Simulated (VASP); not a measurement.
TaAgO3:

```
Ta Ag O
1.0
     2.76405    1.59583    4.57197
    -2.76405    1.59583    4.57197
     0.00000   -3.19165    4.57197
Ta Ag O
2 2 6
Cartesian
  0.0000 0.0000 0.0000
  0.0000 0.0000 6.8580
  0.0000 0.0000 3.4180
  0.0000 0.0000 10.2760
  0.3038 1.6423 8.0147
  -1.5741 -0.5581 8.0147
  1.2704 -1.0842 8.0147
  1.4937 0.5116 5.7287
  -0.3038 -1.5494 5.7287
  -1.1899 1.0378 5.7287
```

```yaml
Program: VASP 6.6.1
Task: relaxation of cell and atoms
Functional: r2SCAN
Potentials_or_basis: VASP PAW PBE potentials, release 64 (Ta_pv, Ag, O)
Cutoff: 600 eV
k_mesh: 6 × 6 × 6
Occupations: gaussian, width 0.03 eV
Spin: no spin polarisation
```

At the start: pressure 2.4 GPa; volume 12.10 Å³/atom.

Where does the relaxation end?

Over 15 steps the energy falls by 12.0 meV/atom and the volume is 12.14 Å³/atom (+0.4 %); space group R-3c (No. 167, to 0.05 Å).

Step by step:
```
step  energy change (eV)  largest force (eV/Å)  pressure (GPa)  volume (Å³)
   1              0.0000                0.8013            2.36       121.00
   2             -0.0779                0.1193           -4.47       124.15
   3             -0.0861                0.2557           -2.99       123.36
   4             -0.1059                0.1722            2.01       120.69
   5             -0.1161                0.0402            0.09       121.64
   6             -0.1169                0.0357           -0.05       121.68
   7             -0.1173                0.0347           -0.15       121.72
   8             -0.1177                0.0404           -0.35       121.79
   9             -0.1182                0.0398           -0.15       121.67
  10             -0.1185                0.0388            0.05       121.54
  11             -0.1184                0.0363            0.46       121.28
  12             -0.1185                0.0382            0.25       121.42
  13             -0.1190                0.0259            0.17       121.43
  14             -0.1194                0.0132           -0.03       121.45
  15             -0.1196                0.0071            0.00       121.43
```

Final structure:
```
CELL_PARAMETERS angstrom
2.76109 1.59412 4.59809
-2.76109 1.59412 4.59809
0.00000 -3.18824 4.59809
ATOMIC_POSITIONS crystal
Ta 0.00028 0.00028 0.00028
Ta 0.50028 0.50028 0.50028
Ag 0.25047 0.25047 0.25047
Ag 0.75047 0.75047 0.75047
O 0.80962 0.69141 0.25042
O 0.25042 0.80962 0.69141
O 0.69141 0.25042 0.80962
O 0.75042 0.19141 0.30962
O 0.19141 0.30962 0.75042
O 0.30962 0.75042 0.19141
```

Caveat: the PAW data sets were made with another functional, which shifts forces and pressure a little.

Time and hardware: the r2SCAN cell relaxation behind this (10 atoms in its input) took 40 min on 4 MPI ranks of Intel Xeon Platinum 8259CL (Skylake/Cascade Lake). The command was `mpirun -np 4 vasp_std > vasp.out`. The host was shared with other jobs.
